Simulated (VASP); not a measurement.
# NbRu (R-3m) in VASP: further runs

Runs on NbRu. Level: PBEsol. Tasks: single point.

All numbers are computed with VASP 6.6.1; they aren't measurements. Logs are shortened: lines on timing, memory, paths and dates and some standing lists are left out, and cuts for length are marked.

### 1 The cell of the first run

The structure is trigonal, space group R-3m (No. 166). Conventional cell: a = 5.673 Å, b = 5.673 Å, c = 3.474 Å, α = 90.00°, β = 90.00°, γ = 120.00°. Nb (site symmetry -3m) has 2 Ru at 1.74 Å within 2.3 Å. Within 2.3 Å of Ru (site symmetry -3m) lie 2 Nb at 1.74 Å.

### 2 Single point, PBEsol

INCAR reads:

```
ALGO = Fast ; EDIFF = 1E-6
ENCUT = 520 ; GGA = PS
ISIF = 2 ; ISMEAR = 0
LASPH = T ; LCHARG = T
LELF = T ; LREAL = F
LVHAR = T ; LWAVE = F
NBANDS = 20 ; NELM = 100
PREC = Accurate ; SIGMA = 0.15
```

KPOINTS reads:

```
k-points
0
Gamma
  16 16 16
```

POSCAR reads:

```
NbRu
1.0
    3.3429905191     -0.6685981038     -0.6685981038
   -0.6685981038      3.3429905191     -0.6685981038
   -0.6685981038     -0.6685981038      3.3429905191
Nb Ru
1 1
Direct
    0.0000000000      0.0000000000      0.0000000000
    0.5000000000      0.5000000000      0.5000000000
```

Potentials or basis: VASP PAW PBE potentials, release 64 (Nb_sv, Ru_pv).

The run is started by

```
cat potpaw_PBE.64/Nb_sv/POTCAR potpaw_PBE.64/Ru_pv/POTCAR > POTCAR
mpirun -np 1 vasp_std > vasp.out
```

OUTCAR:

```text
EDIFF = 1E-6
   ENCUT = 520
   GGA = PS
   ISIF = 2
   ISMEAR = 0
   LASPH = T
   LREAL = F
   NELM = 100
   PREC = Accurate

 ion  position               nearest neighbor table
   1  0.000  0.000  0.000-   2 1.74   2 1.74
   2  0.500  0.500  0.500-   1 1.74   1 1.74

  LATTYP: Found a body centered cubic cell.
 ALAT       =     4.0115886229

  Lattice vectors:

 A1 = (   3.3429905191,  -0.6685981038,  -0.6685981038)
 A2 = (  -0.6685981038,   3.3429905191,  -0.6685981038)
 A3 = (  -0.6685981038,  -0.6685981038,   3.3429905191)

Analysis of symmetry for initial positions (statically):
=====================================================================
 Subroutine PRICEL returns:
 Original cell was already a primitive cell.

 Routine SETGRP: Setting up the symmetry group for a
 body centered cubic supercell.

 Subroutine GETGRP returns: Found 12 space group operations
 (whereof 12 operations were pure point group operations)
 out of a pool of 48 trial point group operations.

The static configuration has the point symmetry D_3d.

Analysis of symmetry for dynamics (positions and initial velocities):
=====================================================================
 Subroutine PRICEL returns:
 Original cell was already a primitive cell.

 Routine SETGRP: Setting up the symmetry group for a
 body centered cubic supercell.

 Subroutine GETGRP returns: Found 12 space group operations
 (whereof 12 operations were pure point group operations)
 out of a pool of 48 trial point group operations.

The dynamic configuration has the point symmetry D_3d.

 Subroutine INISYM returns: Found 12 space group operations
 (whereof 12 operations are pure point group operations),
 and found     1 'primitive' translations

----------------------------------------------------------------------------------------

                                     Primitive cell

  volume of cell :      32.2789

  direct lattice vectors                    reciprocal lattice vectors
     3.342990519 -0.668598104 -0.668598104     0.332370405  0.083092601  0.083092601
    -0.668598104  3.342990519 -0.668598104     0.083092601  0.332370405  0.083092601
    -0.668598104 -0.668598104  3.342990519     0.083092601  0.083092601  0.332370405

  length of vectors
     3.474137657  3.474137657  3.474137657     0.352532050  0.352532050  0.352532050
[... 77 lines left out ...]
   LSORBIT =      F    spin-orbit coupling
   LASPH  =      T    aspherical Exc in radial PAW
   ENCUT  =  520.0 eV  38.22 Ry    6.18 a.u.   6.46  6.46  6.46*2*pi/ulx,y,z
   NELM   =    100;   NELMIN=  2; NELMDL= -5     # of ELM steps
   EDIFF  = 0.1E-05   stopping-criterion for ELM
   LREAL  =      F    real-space projection
   EDIFFG = 0.1E-04   stopping-criterion for IOM
   NSW    =      0    number of steps for IOM
   IBRION =     -1    ionic relax: 0-MD 1-quasi-New 2-CG
   NFREE  =      0    steps in history (QN), initial steepest desc. (CG)
   ISIF   =      2    stress and relaxation
   ISYM   =      2    0-nonsym 1-usesym 2-fastsym
   POTIM  = 0.5000    time-step for ionic-motion
   TEBEG  =    0.0;   TEEND  =   0.0 temperature during run
   PSTRESS=    0.0 pullay stress
   NELECT =      27.0000    total number of electrons
   NUPDOWN=      -1.0000    fix difference up-down
   EMIN   =  10.00;   EMAX   =-10.00  energy-range for DOS
   EFERMI =   0.00;   METHOD = LEGACY
   ISMEAR =     0;   SIGMA  =   0.15  broadening in eV -4-tet -1-fermi 0-gaus
   EFERMI_NEDOS =   21; number of points for ismear=-14 and -15
   IALGO  =     68    algorithm
   IMIX   =      4    mixing-type and parameters
     AMIX     =   0.40;   BMIX     =  1.00
     AMIX_MAG =   1.60;   BMIX_MAG =  1.00
  volume/ion in A,a.u.               =      16.14       108.91
  Fermi-wavevector in a.u.,A,eV,Ry     =   1.542492  2.914888 32.372107  2.379283
  Thomas-Fermi vector in A             =   2.648289
   LORBIT       =      0    0 simple, 1 ext, 2 COOP (PROOUT), +10 PAW based schemes
   GGA     = PS    functional components
   LHFCALC =     F    Hartree Fock is set to
   AEXX    =    0.0000 exact exchange contribution
   IVDW    =     0    specifies the selected vdW correction
   LEPSILON=     F    determine dielectric tensor
   LRPA    =     F    only Hartree local field effects (RPA)
 non-spin polarized calculation
 RMM-DIIS sequential band-by-band and
 Gauss-broadening in eV      SIGMA  =   0.15
  energy-cutoff  :      520.00
  volume of cell :       32.28
 maximum number of plane-waves:       903
 NGX is ok and might be reduce to    28
   NGX = 13   NGY = 13   NGZ = 13

 number of electron      26.9999995 magnetization

 Free energy of the ion-electron system (eV)
  ---------------------------------------------------
  ext. energy  EPLUGINS =         0.00000000
  ---------------------------------------------------
  free energy    TOTEN  =        -5.76920820 eV

  energy without entropy =       -5.75025410  energy(sigma->0) =       -5.75973115

 E-fermi :  11.9428     XC(G=0): -12.6706

 val. band max:       11.9390805116   @ k =  -0.3750  -0.1250  -0.3125
 cond. band min:      11.9456791025   @ k =   0.1250   0.5000  -0.0625
 fundamental gap:      0.0065985908
 Fermi energy:        11.9427656721

 k-point     1 :       0.0000    0.0000    0.0000
  band No.  band energies     occupation
      1     -44.2291      2.00000
      2     -37.9176      2.00000
      3     -31.8820      2.00000
      4     -31.8820      2.00000
      5     -19.5022      2.00000
      6     -19.5022      2.00000
[... 541 lines left out ...]
     19      22.0607      0.00000
     20      22.9936      0.00000

 [... further k-points ...]

------------------------ aborting loop because EDIFF is reached ----------------------------------------

  FORCE on cell =-STRESS in cart. coord.  units (eV):
  Direction    XX          YY          ZZ          XY          YZ          ZX
  --------------------------------------------------------------------------------------
  -------------------------------------------------------------------------------------
  Total       36.6552827     36.6552827     36.6552827     38.4476375     38.4476375     38.4476375
  in kB     1819.3991128   1819.3991128   1819.3991128   1908.3633357   1908.3633357   1908.3633357
  external PRESSURE =    1819.3991128 kB  Pullay stress =       0.0000000 kB

 VOLUME and BASIS-vectors are now :
 -----------------------------------------------------------------------------
  energy-cutoff  :      520.00
  volume of cell :       32.28
      direct lattice vectors                 reciprocal lattice vectors
     3.342990519 -0.668598104 -0.668598104     0.332370405  0.083092601  0.083092601
    -0.668598104  3.342990519 -0.668598104     0.083092601  0.332370405  0.083092601
    -0.668598104 -0.668598104  3.342990519     0.083092601  0.083092601  0.332370405

 POSITION                                       TOTAL-FORCE (eV/Angst)
 -----------------------------------------------------------------------------------
      0.00000      0.00000      0.00000         0.000000     -0.000000     -0.000000
      1.00290      1.00290      1.00290        -0.000000      0.000000      0.000000
 -----------------------------------------------------------------------------------
    total drift:                               -0.000000      0.000000      0.000000

  FREE ENERGIE OF THE ION-ELECTRON SYSTEM (eV)
  ---------------------------------------------------
  free  energy   TOTEN  =        -5.7692081964 eV

  energy  without entropy=       -5.7502541005  energy(sigma->0) =       -5.75973115
```

OSZICAR:

```text
N       E                     dE             d eps       ncg     rms          rms(c)
DAV:   1     0.337730199448E+03    0.33773E+03   -0.16345E+04 16696   0.143E+03
[... 22 lines left out ...]
RMM:  24    -0.576921892934E+01   -0.28954E-06   -0.13858E-05 15204   0.956E-03    0.293E-01
RMM:  25    -0.576921709596E+01    0.18334E-05   -0.11597E-05 14800   0.125E-02    0.274E-01
RMM:  26    -0.576921517533E+01    0.19206E-05   -0.77214E-06 14299   0.138E-02    0.252E-01
RMM:  27    -0.576921404260E+01    0.11327E-05   -0.71226E-06 13957   0.132E-02    0.231E-01
RMM:  28    -0.576920919406E+01    0.48485E-05   -0.12094E-05 19013   0.326E-02    0.154E-01
RMM:  29    -0.576920817175E+01    0.10223E-05   -0.94640E-06 17658   0.279E-02    0.961E-02
RMM:  30    -0.576920819635E+01   -0.24600E-07   -0.74503E-06 17737   0.261E-02
   1 F= -.57692082E+01 E0= -.57597311E+01  d E =-.189541E-01
```

stdout:

```text
POSCAR found type information on POSCAR NbRu
 POSCAR found :  2 types and       2 ions
 scaLAPACK will be used
 -----------------------------------------------------------------------------
|                                                                             |
|                                                                             |
[... 19 lines left out ...]
WARNING in EDDRMM: call to ZHEGV failed, returncode =   8  4     19
WARNING in EDDRMM: call to ZHEGV failed, returncode =   8  4     11
WARNING in EDDRMM: call to ZHEGV failed, returncode =   8  4     13
WARNING in EDDRMM: call to ZHEGV failed, returncode =   6  3     14
WARNING in EDDRMM: call to ZHEGV failed, returncode =   8  4     13
WARNING in EDDRMM: call to ZHEGV failed, returncode =   6  3     19
WARNING in EDDRMM: call to ZHEGV failed, returncode =   8  4     12
WARNING in EDDRMM: call to ZHEGV failed, returncode =   8  4      8
```

Run time: 9.9 min. Hardware: 1 thread of Intel Xeon Platinum 8375C at 2.90GHz (Ice Lake), shared host; peak memory 0.38 GiB.

What came out:

```
Free energy            : -5.7692 eV
Pressure               : 181.9 GPa
Band gap on the k mesh : zero (an odd number of electrons rules out a gap without spin polarisation)
```

Stress tensor (GPa, compression positive):
```
181.94 190.84 190.84
190.84 181.94 190.84
190.84 190.84 181.94
```

Caveat: atoms lie so close that the PAW spheres overlap strongly, which falsifies energies and pressures; the cell stands under pressure; the PAW data sets were made with another functional, which shifts forces and pressure a little.

### 3 Single point, PBEsol

INCAR reads:

```
SYSTEM = NbRu
PREC     = Accurate       ! precision mode
ENCUT    = 520            ! plane-wave cutoff, eV
EDIFF    = 1E-7           ! SCF threshold, eV
ISMEAR   = 0              ! smearing method
SIGMA    = 0.15           ! smearing width, eV
LREAL    = .False.        ! projectors in reciprocal space
LASPH    = .True.         ! aspherical terms in the spheres
NELM     = 60             ! most SCF steps
ALGO     = Fast           ! electronic algorithm
ISIF     = 2              ! what is computed and relaxed
LWAVE    = .False.        ! write WAVECAR
LCHARG   = .False.        ! write CHGCAR
GGA      = PS             ! functional
NBANDS   = 20             ! bands
```

KPOINTS reads:

```
Automatic mesh
0
Gamma
  16 16 16
  0 0 0
```

POSCAR reads:

```
NbRu
1.0
    3.2240490886     -0.3450089431     -0.3450089431
   -0.3450089431      3.2240490886     -0.3450089431
   -0.3450089431     -0.3450089431      3.2240490886
Nb Ru
1 1
Direct
    0.0000000000      0.0000000000      0.0000000000
    0.5000000000      0.5000000000      0.5000000000
```

Potentials or basis: VASP PAW PBE potentials, release 64 (Nb_sv, Ru_pv).

The run is started by

```
cat potpaw_PBE.64/Nb_sv/POTCAR potpaw_PBE.64/Ru_pv/POTCAR > POTCAR
mpirun -np 1 vasp_std > vasp.out
```

OUTCAR:

```text
SYSTEM = NbRu
   PREC = Accurate
   ENCUT = 520
   EDIFF = 1E-7
   ISMEAR = 0
   LREAL = .False.
   LASPH = .True.
   NELM = 60
   ISIF = 2
   GGA = PS

 ion  position               nearest neighbor table
   1  0.000  0.000  0.000-   2 2.19   2 2.19   2 3.00   2 3.00   2 3.00   2 3.00   2 3.00   2 3.00

   2  0.500  0.500  0.500-   1 2.19   1 2.19   1 3.00   1 3.00   1 3.00   1 3.00   1 3.00   1 3.00

  LATTYP: Found a trigonal (rhomboedric) cell.
 ALAT       =     3.2607598604
 COS(alpha) =    -0.1980352223

  Lattice vectors:

[... 741 lines left out ...]

  FORCE on cell =-STRESS in cart. coord.  units (eV):
  Direction    XX          YY          ZZ          XY          YZ          ZX
  --------------------------------------------------------------------------------------
  -------------------------------------------------------------------------------------
  Total        3.7975252      3.7975252      3.7975252      6.8815343      6.8815343      6.8815343
  in kB      188.4916279    188.4916279    188.4916279    341.5676111    341.5676111    341.5676111
  external PRESSURE =     188.4916279 kB  Pullay stress =       0.0000000 kB

 VOLUME and BASIS-vectors are now :
 -----------------------------------------------------------------------------
  energy-cutoff  :      520.00
  volume of cell :       32.28
      direct lattice vectors                 reciprocal lattice vectors
     3.224049089 -0.345008943 -0.345008943     0.318333360  0.038147386  0.038147386
    -0.345008943  3.224049089 -0.345008943     0.038147386  0.318333360  0.038147386
    -0.345008943 -0.345008943  3.224049089     0.038147386  0.038147386  0.318333360

 POSITION                                       TOTAL-FORCE (eV/Angst)
 -----------------------------------------------------------------------------------
      0.00000      0.00000      0.00000        -0.000000     -0.000000     -0.000000
      1.26702      1.26702      1.26702         0.000000      0.000000      0.000000
 -----------------------------------------------------------------------------------
    total drift:                                0.000000      0.000000     -0.000000

  FREE ENERGIE OF THE ION-ELECTRON SYSTEM (eV)
  ---------------------------------------------------
  free  energy   TOTEN  =       -19.6475722311 eV

  energy  without entropy=      -19.6230680618  energy(sigma->0) =      -19.63532015
```

stdout:

```text
POSCAR found type information on POSCAR NbRu
 POSCAR found :  2 types and       2 ions
 scaLAPACK will be used
 -----------------------------------------------------------------------------
[... 31 lines left out ...]
WARNING in EDDRMM: call to ZHEGV failed, returncode =   8  4      9
 num prob  num prob  num prob  num prob  num prob  num prob  num prob  num prob RMM:  22    -0.196475721420E+02   -0.14364E-06   -0.10036E-06 16523   0.503E-03    0.634E-03
 num prob  num prob WARNING in EDDRMM: call to ZHEGV failed, returncode =   6  3     20
 num prob  num prob  num prob WARNING in EDDRMM: call to ZHEGV failed, returncode =   6  3     13
WARNING in EDDRMM: call to ZHEGV failed, returncode =   6  3     12
 num prob  num prob WARNING in EDDRMM: call to ZHEGV failed, returncode =   8  4     14
```

It took 3.7 min on 1 thread of Intel Xeon Platinum 8375C at 2.90GHz (Ice Lake), shared host; peak memory 0.36 GiB.

What came out:

```
Free energy            : -19.6476 eV
Pressure               : 18.8 GPa
Band gap on the k mesh : zero (an odd number of electrons rules out a gap without spin polarisation)
```

Stress tensor (GPa, compression positive):
```
18.85 34.16 34.16
34.16 18.85 34.16
34.16 34.16 18.85
```

Caveat: the cell stands under pressure; the PAW data sets were made with another functional, which shifts forces and pressure a little.
